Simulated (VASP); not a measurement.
# ZnNi (Pm-3m) in VASP: further runs, part 2 of 2

VASP 6.6.1. Earlier steps stand in the parts before.

### 3 Single point, PBEsol, collinear spin, ferromagnetic start

The input, INCAR:

```
  ALGO = Normal
  EDIFF = 1E-6
  ENCUT = 520
  GGA = PS
  ISIF = 2
  ISMEAR = 0
  ISPIN = 2
  LASPH = T
  LCHARG = F
  LMAXMIX = 4
  LORBIT = 11
  LREAL = F
  LWAVE = F
  MAGMOM = 0 0.18
  NBANDS = 22
  NELM = 150
  PREC = Accurate
  SIGMA = 0.15
```

The input, KPOINTS:

```
k-points
0
Gamma
  16 16 16
```

The input, POSCAR:

```
ZnNi
1.0
    2.9083000000      0.0000000000      0.0000000000
    0.0000000000      2.9083000000      0.0000000000
    0.0000000000      0.0000000000      2.9083000000
Zn Ni
1 1
Direct
    0.5000000000      0.5000000000      0.5000000000
    0.0000000000      0.0000000000      0.0000000000
```

Potentials or basis: VASP PAW PBE potentials, release 64 (Zn, Ni).

Run with:

```
$ cat potpaw_PBE.64/Zn/POTCAR potpaw_PBE.64/Ni/POTCAR > POTCAR
$ mpirun -np 1 vasp_std > vasp.out
```

OUTCAR:

```text
EDIFF = 1E-6
   ENCUT = 520
   GGA = PS
   ISIF = 2
   ISMEAR = 0
   ISPIN = 2
   LASPH = T
   LORBIT = 11
   LREAL = F
   NELM = 150
   PREC = Accurate

 ion  position               nearest neighbor table
   1  0.500  0.500  0.500-   2 2.52   2 2.52   2 2.52   2 2.52   2 2.52   2 2.52   2 2.52   2 2.52

   2  0.000  0.000  0.000-   1 2.52   1 2.52   1 2.52   1 2.52   1 2.52   1 2.52   1 2.52   1 2.52

  LATTYP: Found a simple cubic cell.
 ALAT       =     2.9083000000

  Lattice vectors:

 A1 = (   2.9083000000,   0.0000000000,   0.0000000000)
 A2 = (   0.0000000000,   2.9083000000,   0.0000000000)
 A3 = (   0.0000000000,   0.0000000000,   2.9083000000)

Analysis of symmetry for initial positions (statically):
=====================================================================
 Subroutine PRICEL returns:
 Original cell was already a primitive cell.

 Routine SETGRP: Setting up the symmetry group for a
 simple cubic supercell.

 Subroutine GETGRP returns: Found 48 space group operations
 (whereof 48 operations were pure point group operations)
 out of a pool of 48 trial point group operations.

The static configuration has the point symmetry O_h .

Analysis of symmetry for dynamics (positions and initial velocities):
=====================================================================
 Subroutine PRICEL returns:
 Original cell was already a primitive cell.

 Routine SETGRP: Setting up the symmetry group for a
 simple cubic supercell.

 Subroutine GETGRP returns: Found 48 space group operations
 (whereof 48 operations were pure point group operations)
 out of a pool of 48 trial point group operations.

The dynamic configuration has the point symmetry O_h .

Analysis of structural, dynamic, and magnetic symmetry:
=====================================================================
 Subroutine PRICEL returns:
 Original cell was already a primitive cell.

 Routine SETGRP: Setting up the symmetry group for a
 simple cubic supercell.

 Subroutine GETGRP returns: Found 48 space group operations
 (whereof 48 operations were pure point group operations)
 out of a pool of 48 trial point group operations.

The overall configuration has the point symmetry O_h .

 Subroutine INISYM returns: Found 48 space group operations
 (whereof 48 operations are pure point group operations),
 and found     1 'primitive' translations

----------------------------------------------------------------------------------------

                                     Primitive cell

  volume of cell :      24.5990

  direct lattice vectors                    reciprocal lattice vectors
     2.908300000  0.000000000  0.000000000     0.343843482  0.000000000  0.000000000
     0.000000000  2.908300000  0.000000000     0.000000000  0.343843482  0.000000000
     0.000000000  0.000000000  2.908300000     0.000000000  0.000000000  0.343843482

  length of vectors
     2.908300000  2.908300000  2.908300000     0.343843482  0.343843482  0.343843482

  position of ions in fractional coordinates (direct lattice)
     0.500000000  0.500000000  0.500000000
     0.000000000  0.000000000  0.000000000

[... 68 lines left out ...]
   ISTART =      0    job   : 0-new  1-cont  2-samecut
   ICHARG =      2    charge: 1-file 2-atom 10-const
   ISPIN  =      2    spin polarized calculation?
   LNONCOLLINEAR =      F non collinear calculations
   LSORBIT =      F    spin-orbit coupling
   LASPH  =      T    aspherical Exc in radial PAW
   ENCUT  =  520.0 eV  38.22 Ry    6.18 a.u.   5.41  5.41  5.41*2*pi/ulx,y,z
   NELM   =    150;   NELMIN=  2; NELMDL= -5     # of ELM steps
   EDIFF  = 0.1E-05   stopping-criterion for ELM
   LREAL  =      F    real-space projection
   EDIFFG = 0.1E-04   stopping-criterion for IOM
   NSW    =      0    number of steps for IOM
   IBRION =     -1    ionic relax: 0-MD 1-quasi-New 2-CG
   NFREE  =      0    steps in history (QN), initial steepest desc. (CG)
   ISIF   =      2    stress and relaxation
   ISYM   =      2    0-nonsym 1-usesym 2-fastsym
   POTIM  = 0.5000    time-step for ionic-motion
   TEBEG  =    0.0;   TEEND  =   0.0 temperature during run
   PSTRESS=    0.0 pullay stress
   NELECT =      22.0000    total number of electrons
   NUPDOWN=      -1.0000    fix difference up-down
   EMIN   =  10.00;   EMAX   =-10.00  energy-range for DOS
   EFERMI =   0.00;   METHOD = LEGACY
   ISMEAR =     0;   SIGMA  =   0.15  broadening in eV -4-tet -1-fermi 0-gaus
   EFERMI_NEDOS =   21; number of points for ismear=-14 and -15
   IALGO  =     38    algorithm
   IMIX   =      4    mixing-type and parameters
     AMIX     =   0.40;   BMIX     =  1.00
     AMIX_MAG =   1.60;   BMIX_MAG =  1.00
  volume/ion in A,a.u.               =      12.30        83.00
  Fermi-wavevector in a.u.,A,eV,Ry     =   1.577284  2.980634 33.848905  2.487824
  Thomas-Fermi vector in A             =   2.677989
   LORBIT       =     11    0 simple, 1 ext, 2 COOP (PROOUT), +10 PAW based schemes
   GGA     = PS    functional components
   LHFCALC =     F    Hartree Fock is set to
   AEXX    =    0.0000 exact exchange contribution
   IVDW    =     0    specifies the selected vdW correction
   LEPSILON=     F    determine dielectric tensor
   LRPA    =     F    only Hartree local field effects (RPA)
 spin polarized calculation
 Gauss-broadening in eV      SIGMA  =   0.15
  energy-cutoff  :      520.00
  volume of cell :       24.60
 maximum number of plane-waves:       691
 NGX is ok and might be reduce to    24
   NGX = 11   NGY = 11   NGZ = 11

 number of electron      21.9999998 magnetization       0.0022771

 number of electron      21.9999998 magnetization      -0.0000650

 Free energy of the ion-electron system (eV)
  ---------------------------------------------------
  ext. energy  EPLUGINS =         0.00000000
  ---------------------------------------------------
  free energy    TOTEN  =        -8.20029827 eV

  energy without entropy =       -8.18516094  energy(sigma->0) =       -8.19272960

 E-fermi :   5.7209     XC(G=0): -12.7778

 val. band max:        5.7132023078   @ k =   0.5000   0.3750   0.1250
 cond. band min:       5.7296438780   @ k =   0.4375   0.1875   0.0000
 fundamental gap:      0.0164415702
 Fermi energy:         5.7209474132

 spin component 1

 k-point     1 :       0.0000    0.0000    0.0000
  band No.  band energies     occupation
      1      -4.2191      1.00000
      2      -1.7471      1.00000
      3      -1.7471      1.00000
      4      -0.9967      1.00000
      5      -0.9967      1.00000
      6      -0.9967      1.00000
[... 589 lines left out ...]
     21      32.2242      0.00000
     22      33.6276      0.00000

 [... further k-points ...]

 spin component 2

 k-point     1 :       0.0000    0.0000    0.0000
  band No.  band energies     occupation
      1      -4.2191      1.00000
      2      -1.7472      1.00000
      3      -1.7472      1.00000
      4      -0.9969      1.00000
      5      -0.9969      1.00000
      6      -0.9969      1.00000
[... 589 lines left out ...]
     21      32.2241      0.00000
     22      33.6275      0.00000

 [... further k-points ...]

------------------------ aborting loop because EDIFF is reached ----------------------------------------

  FORCE on cell =-STRESS in cart. coord.  units (eV):
  Direction    XX          YY          ZZ          XY          YZ          ZX
  --------------------------------------------------------------------------------------
  -------------------------------------------------------------------------------------
  Total       -1.4573632     -1.4573632     -1.4573632      0.0000000      0.0000000      0.0000000
  in kB      -94.9206664    -94.9206664    -94.9206664      0.0000000      0.0000000      0.0000000
  external PRESSURE =     -94.9206664 kB  Pullay stress =       0.0000000 kB

 VOLUME and BASIS-vectors are now :
 -----------------------------------------------------------------------------
  energy-cutoff  :      520.00
  volume of cell :       24.60
      direct lattice vectors                 reciprocal lattice vectors
     2.908300000  0.000000000  0.000000000     0.343843482  0.000000000  0.000000000
     0.000000000  2.908300000  0.000000000     0.000000000  0.343843482  0.000000000
     0.000000000  0.000000000  2.908300000     0.000000000  0.000000000  0.343843482

 POSITION                                       TOTAL-FORCE (eV/Angst)
 -----------------------------------------------------------------------------------
      1.45415      1.45415      1.45415         0.000000      0.000000      0.000000
      0.00000      0.00000      0.00000         0.000000      0.000000      0.000000
 -----------------------------------------------------------------------------------
    total drift:                                0.000000      0.000000     -0.000000

  FREE ENERGIE OF THE ION-ELECTRON SYSTEM (eV)
  ---------------------------------------------------
  free  energy   TOTEN  =        -8.2002982707 eV

  energy  without entropy=       -8.1851609389  energy(sigma->0) =       -8.19272960

 total charge

# of ion       s       p       d       tot
------------------------------------------
    1        0.601   0.539   9.744  10.884
    2        0.415   0.407   8.424   9.247
--------------------------------------------------
tot          1.016   0.946  18.169  20.131

 magnetization (x)

# of ion       s       p       d       tot
------------------------------------------
    1        0.000   0.000  -0.000   0.000
    2        0.000  -0.000   0.000   0.000
--------------------------------------------------
tot          0.000   0.000   0.000   0.000
```

OSZICAR:

```text
N       E                     dE             d eps       ncg     rms          rms(c)
DAV:   1     0.111369832606E+03    0.11137E+03   -0.97368E+03 15906   0.147E+03
DAV:   2    -0.202387252875E+01   -0.11339E+03   -0.10599E+03 14898   0.267E+02
DAV:   3    -0.918848365847E+01   -0.71646E+01   -0.70599E+01 16572   0.698E+01
DAV:   4    -0.926544093817E+01   -0.76957E-01   -0.76924E-01 16282   0.695E+00
DAV:   5    -0.926714548162E+01   -0.17045E-02   -0.17045E-02 16924   0.991E-01    0.105E+01
DAV:   6    -0.100327205535E+02   -0.76558E+00   -0.11770E+01 17062   0.515E+01    0.122E+01
DAV:   7    -0.823030841901E+01    0.18024E+01   -0.52198E+00 17014   0.565E+01    0.317E+00
DAV:   8    -0.820828340696E+01    0.22025E-01   -0.10848E-01 19166   0.435E+00    0.132E+00
DAV:   9    -0.820057160560E+01    0.77118E-02   -0.46221E-03 19932   0.820E-01    0.226E-01
DAV:  10    -0.820030607216E+01    0.26553E-03   -0.54721E-04 20172   0.255E-01    0.810E-02
DAV:  11    -0.820029912362E+01    0.69485E-05   -0.15979E-05 17022   0.388E-02    0.428E-02
DAV:  12    -0.820029827073E+01    0.85290E-06   -0.60128E-06 20172   0.419E-02
   1 F= -.82002983E+01 E0= -.81927296E+01  d E =-.151373E-01  mag=     0.0000
```

stdout:

```text
POSCAR found type information on POSCAR ZnNi
 POSCAR found :  2 types and       2 ions
 scaLAPACK will be used
 -----------------------------------------------------------------------------
|                                                                             |
|                                                                             |
|     You enforced a specific xc type in the INCAR file but a different       |
|     I HOPE YOU KNOW WHAT YOU ARE DOING!                                     |
|                                                                             |
 -----------------------------------------------------------------------------

 LDA part: xc-table for (Slater+PW92), standard interpolation
 POSCAR, INCAR and KPOINTS ok, starting setup
 FFT: planning ... GRIDC
 FFT: planning ... GRID_SOFT
 FFT: planning ... GRID
 WAVECAR not read
 entering main loop
```

Run time: 85 s. Hardware: 1 thread of Intel Xeon Platinum 8259CL at 2.50GHz (Skylake/Cascade Lake), shared host; peak memory 0.25 GiB.

Results:

```yaml
Free_energy: -8.2003 eV
Pressure: -9.5 GPa
Band_gap_on_the_k_mesh: zero (filled and empty bands overlap)
Net_moment: 0.00 μB per cell
Valence_electrons_inside_the_program's_atomic_spheres: Zn 10.88; Ni 9.25
```

Caveat: the cell stands under tension; the PAW data sets were made with another functional, which shifts forces and pressure a little.
